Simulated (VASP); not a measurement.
# H-terminated Si(111): relaxation, ionisation energy and affinity, part 3 of 3

Where do the bulk band edges lie against the vacuum outside H-terminated Si(111)?

VASP 6.6.1, plane waves and PAW; the level of theory is named at each step.

So far, gap on the k-mesh (eV): step 3 (band edges of the bulk) 0.614.

### Step 5. Potential and states of the slab

Level of this step: PBE; plane waves and PAW (Si, H) (VASP).

A static run writes the electrostatic potential without exchange and correlation (LVHAR), which is flat in the vacuum and gives the level to count from. The dipole correction cancels the field that unlike faces would set up across the vacuum.

Contents of INCAR:

```
SYSTEM = Si7H
PREC = Normal
ENCUT = 320
EDIFF = 1E-06
NELM = 120
ISMEAR = 0
SIGMA = 0.03
LREAL = Auto
ALGO = Fast
GGA = PE
NBANDS = 45
LORBIT = 11
LWAVE = .FALSE.
LCHARG = .TRUE.
KPAR = 4
IDIPOL = 3
LDIPOL = .TRUE.
DIPOL = 0.5 0.5 0.5
LVHAR = .TRUE.
LVACPOTAV = .TRUE.
NEDOS = 1500
```

Contents of POSCAR:

```
Si7H
1.0
    3.8669468306      0.0000000000      0.0000000000
    1.9334734153      3.3488741904      0.0000000000
    0.0000000000      0.0000000000     38.6734304113
Si H
14 2
Direct
    0.6666666700      0.6666666700      0.2454949982
    0.0000000000      0.0000000000      0.2652552467
    0.0000000000      0.0000000000      0.3263440915
    0.3333333300      0.3333333300      0.3466460459
    0.3333333300      0.3333333300      0.4078936537
    0.6666666700      0.6666666700      0.4283896525
    0.6666666700      0.6666666700      0.4897335409
    0.0000000000      0.0000000000      0.5102664591
    0.0000000000      0.0000000000      0.5716103475
    0.3333333300      0.3333333300      0.5921063463
    0.3333333300      0.3333333300      0.6533539541
    0.6666666700      0.6666666700      0.6736559085
    0.6666666700      0.6666666700      0.7347447533
    0.0000000000      0.0000000000      0.7545050018
    0.6666666700      0.6666666700      0.2065854576
    0.0000000000      0.0000000000      0.7934145424
```

Contents of KPOINTS:

```
Automatic mesh
0
Gamma
9 9 1
0 0 0
```

Contents of KPOINTS_OPT:

```
Line mode
14
Line-mode
Reciprocal
  0.00000000   0.00000000   0.00000000 GAMMA
  0.00000000  -0.50000000   0.00000000 M

  0.00000000  -0.50000000   0.00000000 M
  0.33333333  -0.33333333   0.00000000 K

  0.33333333  -0.33333333   0.00000000 K
  0.00000000   0.00000000   0.00000000 GAMMA
```

Potentials, in the order of the species: Si and H (PBE family, release 64).

Launch:

```sh
mpirun -np 4 vasp_std
```

What it wrote:

```text
[... set-up lines as in an earlier step ...]
 entering main loop
       N       E                     dE             d eps       ncg     rms          rms(c)
DAV:   1     0.161898694621E+03    0.16190E+03   -0.15644E+04  1080   0.680E+02
DAV:   2    -0.680314625954E+02   -0.22993E+03   -0.21954E+03  1447   0.149E+02
DAV:   3    -0.837026149263E+02   -0.15671E+02   -0.15426E+02  1291   0.382E+01
DAV:   4    -0.842795919747E+02   -0.57698E+00   -0.57516E+00  1680   0.851E+00
DAV:   5    -0.842944252689E+02   -0.14833E-01   -0.14829E-01  1510   0.131E+00    0.137E+01
RMM:   6    -0.830853206677E+02    0.12091E+01   -0.57488E-01  1128   0.216E+00    0.822E+00
RMM:   7    -0.825110529313E+02    0.57427E+00   -0.15706E+00  1235   0.371E+00    0.675E-01
RMM:   8    -0.825098856458E+02    0.11673E-02   -0.13258E-01  1297   0.125E+00    0.262E-01
RMM:   9    -0.825113486220E+02   -0.14630E-02   -0.32060E-02  1473   0.590E-01    0.256E-01
RMM:  10    -0.825117554460E+02   -0.40682E-03   -0.63940E-03  1576   0.269E-01    0.278E-01
RMM:  11    -0.825110610624E+02    0.69438E-03   -0.12734E-03  1398   0.115E-01    0.434E-01
RMM:  12    -0.825113570850E+02   -0.29602E-03   -0.40398E-03  1428   0.182E-01    0.602E-01
RMM:  13    -0.825113494047E+02    0.76803E-05   -0.29171E-04  1313   0.638E-02    0.349E-01
RMM:  14    -0.825113521919E+02   -0.27872E-05   -0.77583E-05  1493   0.314E-02    0.295E-01
RMM:  15    -0.825114982823E+02   -0.14609E-03   -0.23388E-05  1367   0.160E-02    0.291E-01
RMM:  16    -0.825119896980E+02   -0.49142E-03   -0.10783E-03  1981   0.708E-02    0.670E-02
RMM:  17    -0.825120422322E+02   -0.52534E-04   -0.15460E-05  1438   0.127E-02    0.723E-02
RMM:  18    -0.825121149218E+02   -0.72690E-04   -0.32524E-05  1377   0.144E-02    0.123E-01
RMM:  19    -0.825122479906E+02   -0.13307E-03   -0.11914E-04  1696   0.226E-02    0.140E-01
RMM:  20    -0.825122612978E+02   -0.13307E-04   -0.17410E-05  1348   0.116E-02    0.527E-02
RMM:  21    -0.825123052795E+02   -0.43982E-04   -0.11436E-05  1338   0.859E-03    0.187E-02
RMM:  22    -0.825123382767E+02   -0.32997E-04   -0.29880E-06  1082   0.505E-03    0.227E-03
RMM:  23    -0.825123558544E+02   -0.17578E-04   -0.11098E-06   968   0.307E-03    0.812E-03
RMM:  24    -0.825123666802E+02   -0.10826E-04   -0.78118E-07   971   0.215E-03    0.178E-03
RMM:  25    -0.825123716291E+02   -0.49489E-05   -0.12038E-07   622   0.107E-03    0.700E-04
RMM:  26    -0.825123781361E+02   -0.65070E-05   -0.27343E-07   747   0.118E-03    0.925E-04
RMM:  27    -0.825123790903E+02   -0.95422E-06   -0.28400E-08   426   0.735E-04
 -----------------------------------------------------------------------------
|                                                                             |
|           W    W    AA    RRRRR   N    N  II  N    N   GGGG   !!!           |
|           W    W   A  A   R    R  NN   N  II  NN   N  G    G  !!!           |
|           W    W  A    A  R    R  N N  N  II  N N  N  G       !!!           |
|           W WW W  AAAAAA  RRRRR   N  N N  II  N  N N  G  GGG   !            |
|           WW  WW  A    A  R   R   N   NN  II  N   NN  G    G                |
|           W    W  A    A  R    R  N    N  II  N    N   GGGG   !!!           |
|                                                                             |
|     Did not find any points to average over, which means that no vacuum     |
|     field-free region was found. Please increase the size of  your cell     |
|     in the dimension of the dipole correction to obtain accurate            |
|     workfunction values.                                                    |
|                                                                             |
 -----------------------------------------------------------------------------

   1 F= -.82512379E+02 E0= -.82512379E+02  d E =-.387924E-12
 Start KPOINTS_OPT (optional k-point list driver)
k-point batch [1-12\42]
       N       E                     dE             ncg
DAV:   1     0.622304978206E+03   -0.51849E+04     1080
DAV:   2    -0.206602241668E+04   -0.26883E+04     1405
DAV:   3    -0.229679663922E+04   -0.23077E+03     1387
DAV:   4    -0.230561356509E+04   -0.88169E+01     1608
DAV:   5    -0.230580800023E+04   -0.19444E+00     1534
DAV:   6    -0.230581716031E+04   -0.91601E-02     1659
DAV:   7    -0.230581748079E+04   -0.32048E-03     1542
DAV:   8    -0.230581750106E+04   -0.20273E-04     1488
DAV:   9    -0.230581750237E+04   -0.13084E-05     1174
DAV:  10    -0.230581750250E+04   -0.13076E-06      952
[...]
k-point batch [37-42\42]
       N       E                     dE             ncg
DAV:   1     0.698770719638E+04   -0.41149E+03      548
DAV:   2     0.562107553891E+04   -0.13666E+04      706
DAV:   3     0.550095475215E+04   -0.12012E+03      715
DAV:   4     0.549557740898E+04   -0.53773E+01      896
DAV:   5     0.549549111852E+04   -0.86290E-01      800
DAV:   6     0.549548735246E+04   -0.37661E-02      912
DAV:   7     0.549548724564E+04   -0.10682E-03      792
DAV:   8     0.549548723852E+04   -0.71221E-05      832
DAV:   9     0.549548723804E+04   -0.47496E-06      640
```

Wall time 57 s (4 MPI ranks of Intel Xeon 6975P-C (Granite Rapids), shared host); peak memory 1.4 GiB; 3.7 min of CPU time.

From OUTCAR (step 5):

```text
   NELECT =      58.0000    total number of electrons

 E-fermi :   1.3639

 k-point     1 :       0.0000    0.0000    0.0000
  band No.  band energies     occupation
    ...
     25       0.8402      2.00000
     26       1.0521      2.00000
     27       1.0521      2.00000
     28       1.2271      2.00000
     29       1.2271      2.00000
     30       2.7893      0.00000
     31       2.8669      0.00000
     32       3.0288      0.00000
     33       3.2411      0.00000
     34       3.4768      0.00000
    ...

  Total       -0.3268172     -0.3268172     -0.5203475     -0.0000000     -0.0000000      0.0000000
  in kB       -1.0455281     -1.0455281     -1.6646554     -0.0000000     -0.0000000      0.0000000
  external PRESSURE =      -1.2519038 kB  Pullay stress =       0.0000000 kB

 POSITION                                       TOTAL-FORCE (eV/Angst)
 -----------------------------------------------------------------------------------
      3.86695      2.23258      9.49413         0.000000     -0.000000      0.022719
      0.00000      0.00000     10.25833         0.000000     -0.000000     -0.027856
      0.00000      0.00000     12.62085        -0.000000      0.000000      0.002021
      1.93347      1.11629     13.40599         0.000000      0.000000      0.017065
      1.93347      1.11629     15.77465         0.000000      0.000000     -0.021933
      3.86695      2.23258     16.56730         0.000000      0.000000     -0.001821
      3.86695      2.23258     18.93968        -0.000000      0.000000     -0.000320
      0.00000      0.00000     19.73375         0.000000     -0.000000      0.000320
      0.00000      0.00000     22.10613        -0.000000     -0.000000      0.001821
      1.93347      1.11629     22.89878        -0.000000     -0.000000      0.021933
      1.93347      1.11629     25.26744        -0.000000     -0.000000     -0.017065
      3.86695      2.23258     26.05258        -0.000000     -0.000000     -0.002021
      3.86695      2.23258     28.41510        -0.000000     -0.000000      0.027856
      0.00000      0.00000     29.17930         0.000000     -0.000000     -0.022719
      3.86695      2.23258      7.98937         0.000000      0.000000     -0.012887
      0.00000      0.00000     30.68406        -0.000000     -0.000000      0.012887
 -----------------------------------------------------------------------------------
    total drift:                               -0.000002     -0.000001     -0.000007

  FREE ENERGIE OF THE ION-ELECTRON SYSTEM (eV)
  ---------------------------------------------------
  free  energy   TOTEN  =       -82.5123790903 eV

  energy  without entropy=      -82.5123790903  energy(sigma->0) =      -82.51237909

 vacuum level on the upper side and lower side of the slab         5.932         5.932

[... 10 parts as in an earlier step ...]

[... 8 further parts left out ...]
```

This step gave:

| Quantity | Value |
| --- | --- |
| electronic cycles | 27 |
| Fermi energy | 1.364 eV |
| least gap on mesh and path | 0.8175 eV |
| least direct gap on mesh and path | 1.562 eV |
| vacuum levels | 5.932, 5.932 eV |
| ionisation potentials of the upper and lower face | 4.705, 4.705 eV |
| electron affinities of the upper and lower face | 3.887, 3.887 eV |

Electronic bands along the path, in eV, zero at the valence-band top; v1 is the highest filled band, c1 the lowest empty one:

```csv
point,v4,v3,v2,v1,c1,c2,c3,c4
Γ,-0.17,-0.17,0.00,0.00,1.56,1.64,1.80,2.01
0.46 of the way,-1.10,-0.82,-0.81,-0.60,1.42,1.64,1.80,2.08
M,-1.73,-1.43,-1.39,-1.20,0.86,0.98,1.11,1.28
0.54 of the way,-2.47,-2.12,-1.75,-1.61,1.34,2.06,2.40,2.47
K,-2.45,-2.15,-2.15,-2.15,1.90,1.92,1.92,2.58
0.46 of the way,-2.00,-1.90,-1.32,-0.80,2.13,2.13,2.67,2.69
Γ,-0.17,-0.17,0.00,0.00,1.56,1.64,1.80,2.01
```

Of the projections kept (Si, H), the largest for each band there; the rest of the weight can lie on other orbitals:

```
point       v4       v3       v2       v1       c1       c2       c3       c4
    Γ  Si 1.00  Si 1.00  Si 1.00  Si 1.00  Si 1.00  Si 0.99  Si 0.99  Si 0.98
    M  Si 1.00  Si 1.00  Si 0.97  Si 1.00  Si 1.00  Si 1.00  Si 0.97  Si 1.00
    K  Si 1.00  Si 1.00  Si 0.99  Si 0.99  Si 1.00  Si 0.96  Si 0.96  Si 0.99
    Γ  Si 1.00  Si 1.00  Si 1.00  Si 1.00  Si 1.00  Si 0.99  Si 0.99  Si 0.98
```

Zero at the Fermi level. Planar average of the electrostatic potential against height:

height (Å), planar average of the electrostatic potential (eV) and a bar from the least value:
```
        0        4.6 ##############################
        1        4.6 ##############################
        2        4.6 ##############################
        3        4.6 ##############################
        4        4.6 ##############################
        5        4.6 ##############################
        6        4.6 ##############################
        7        4.4 ##############################
        8        2.6 ###########################
        9       -4.1 ###############
       10      -13.3 
       11       -0.2 ######################
       12       -1.9 ###################
       13      -13.3 
       14       -2.3 ##################
       15        0.2 #######################
       16      -12.8 #
       17       -5.2 ##############
       18        1.4 #########################
       19      -11.9 ##
       20       -8.3 ########
       21        1.9 ##########################
       22      -10.5 #####
       23      -10.6 #####
       24        1.9 ##########################
       25       -8.3 ########
       26      -12.0 ##
       27        1.4 #########################
       28       -5.7 #############
       29      -13.0 #
       30        0.8 ########################
       31        3.4 ############################
       32        4.5 ##############################
       33        4.6 ##############################
       34        4.6 ##############################
       35        4.6 ##############################
       36        4.6 ##############################
       37        4.6 ##############################
       38        4.6 ##############################
```

Density of states in the PAW spheres, an atom over height of the layer and energy from the Fermi level.

Ten even steps from '0' (0.000 states/eV) to '9' (0.318 states/eV), each cell a mean:
```
0000000000000000
0000000000000000
0111111111111110
0222223333222220
0445555665555440
1687897887987861
1799888668889971
1799778998779971
2789977997799872
2778888668888772
3644555555554463
5984566666654895
6744433333344476
1102212112122011
1112222222222111
1112222222222111
2332233443322332
2455544334455542
2698788888878962
1343544444453431
0211212222121120
1412111111112141
```
Columns: height of the layer (Å) from 8 to 30.7 (not evenly spaced); rows upwards: energy from the Fermi level (eV) from -7.9 to 0.5.

Valence density in the ca plane at fractional y = 0.000, with atoms of Si and H within 0.2 Å of it. It is the smooth field of the valence electrons, not physical close to the nuclei.

Ten steps, logarithmic in the rise over the least value, from '0' (-0.1 e/Å³) to '9' (1.3 e/Å³), each cell a mean:
```
56765544444444455676578997544444444444444444
77765544555554455677777765544444444444444444
77766555566655555677766554444444444444444444
66666556677766556677655444444444444444444444
66666556778776656666654444444444444444444444
66666556778776556666655444444444444444444444
67766555667665555677665544444444444444444444
77765555556555555677776655444444444444444444
67765544455544455677677886544444444444444444
05765544444444445675078998544444444444444444
```
Columns run along c (16.0 Å, from fractional 0.57 to 0.98 of the cell), rows up along a (3.9 Å). Atoms in or near the plane, at fractional coordinates: Si at (0.57, 0.00), Si at (0.75, 0.00), H at (0.79, 0.00).

Electrostatic potential energy in the ca plane at fractional y = 0.000, with atoms of Si and H within 0.2 Å of it. With pseudopotentials it is smooth inside the atoms' cores, unlike the true potential.

Values in eV, 6 rows by 16 columns, each cell a mean:
```
-41  -1   5   4   4   4 -12 -43  -7   2   6   6   6   6   6   6
 -4   2   4   2   3   4   0  -4   3   6   6   6   6   6   6   6
  1   0   3  -2  -1   3  -1   2   5   6   6   6   6   6   6   6
  1   1   3  -1   0   3   0   2   5   6   6   6   6   6   6   6
-13   2   4   3   3   4  -2 -14   2   5   6   6   6   6   6   6
-47  -2   5   5   5   4 -17 -49 -13   0   6   6   6   6   6   6
```
Columns run along c (16.0 Å, from fractional 0.57 to 0.98 of the cell; values clipped at the 3rd and 97th percentile), rows up along a (3.9 Å). Atoms in or near the plane, at fractional coordinates: Si at (0.57, 0.00), Si at (0.75, 0.00), H at (0.79, 0.00).

The map of layer states is cut here 0.5 eV above the Fermi level, so it leaves out the states above that.

The vacuum level lies 4.70 eV above the highest filled level at the upper face; both faces agree, as the slab has next to no dipole.

The program found no field-free point at its default tolerance, but its printed level agrees with the flat part of the planar average.

### Step 6. Lining up bulk and slab

This step: band edges against the vacuum, PBE; plane waves and PAW (VASP 6.6.1).

This step runs nothing: it gathers the runs above.

This step gave:

```
ionisation energy : 4.644 eV
offset spread     : 0.002100 eV
bulk gap          : 0.6138 eV
slab gap          : 0.8175 eV
electron affinity : 4.030 eV
```

The averaged core potentials of the four middle atoms lie -4.329 eV from those of the bulk run. The bulk valence top (5.617 eV), moved by that offset, is taken from the upper vacuum level (5.932 eV).

### Step 7. Outcome

```
ionisation energy : 4.64 eV
electron affinity : 4.03 eV
```

What this shows: The bulk valence-band top lies 4.64 eV below the vacuum of H-terminated Si(111), and the conduction-band bottom 4.03 eV. The slab's least gap is 0.82 eV, against 0.61 eV in the bulk. Confinement widens it, surface states can narrow it, and the two gaps need not lie at the same wave vector; the faces' own affinities count to the slab's lowest empty state. The offsets of the four middle atoms spread by 0.00 eV; a shift common to all four would not show in it. The bulk edges are read on a mesh, so a band minimum between its points makes the gap too large and the affinity too small. One thickness was run. Semilocal band edges put the valence top too high and the gap too small.

Calculation against experiment:

```
                         quantity  measured              PBE
band gap (gap on the k-mesh) (eV)      1.12  0.61 (-0.51 eV)
```

Measured values from pmc:6179974 (2018).

How well it matches: The band gap is off by -0.51 eV. Local and semilocal functionals usually give gaps below the measured ones. The computed gap is read on a k-mesh, which can miss the band edges. An optical gap can lie under the band gap by the exciton's binding. Zero-point and thermal motion shift the measured gap.

[Lines on the potential files, build, host, timing and source positions are cut from VASP's logs without a mark.]

[Logs are printed without paths, hosts, clocks, repeated set-up lines and the standing remarks that a program may print on its own settings, such as how far it seeks lower states.]

[Hosts, paths, dates, database ids (printed as entryN), source tags and the programs' standing remarks are cut or masked in the printed files.]

[Runs that stopped without an error message from VASP are left out.]

[In band tables of VASP the shares of atoms and orbitals are scaled to a sum of 1 inside the atoms' spheres.]
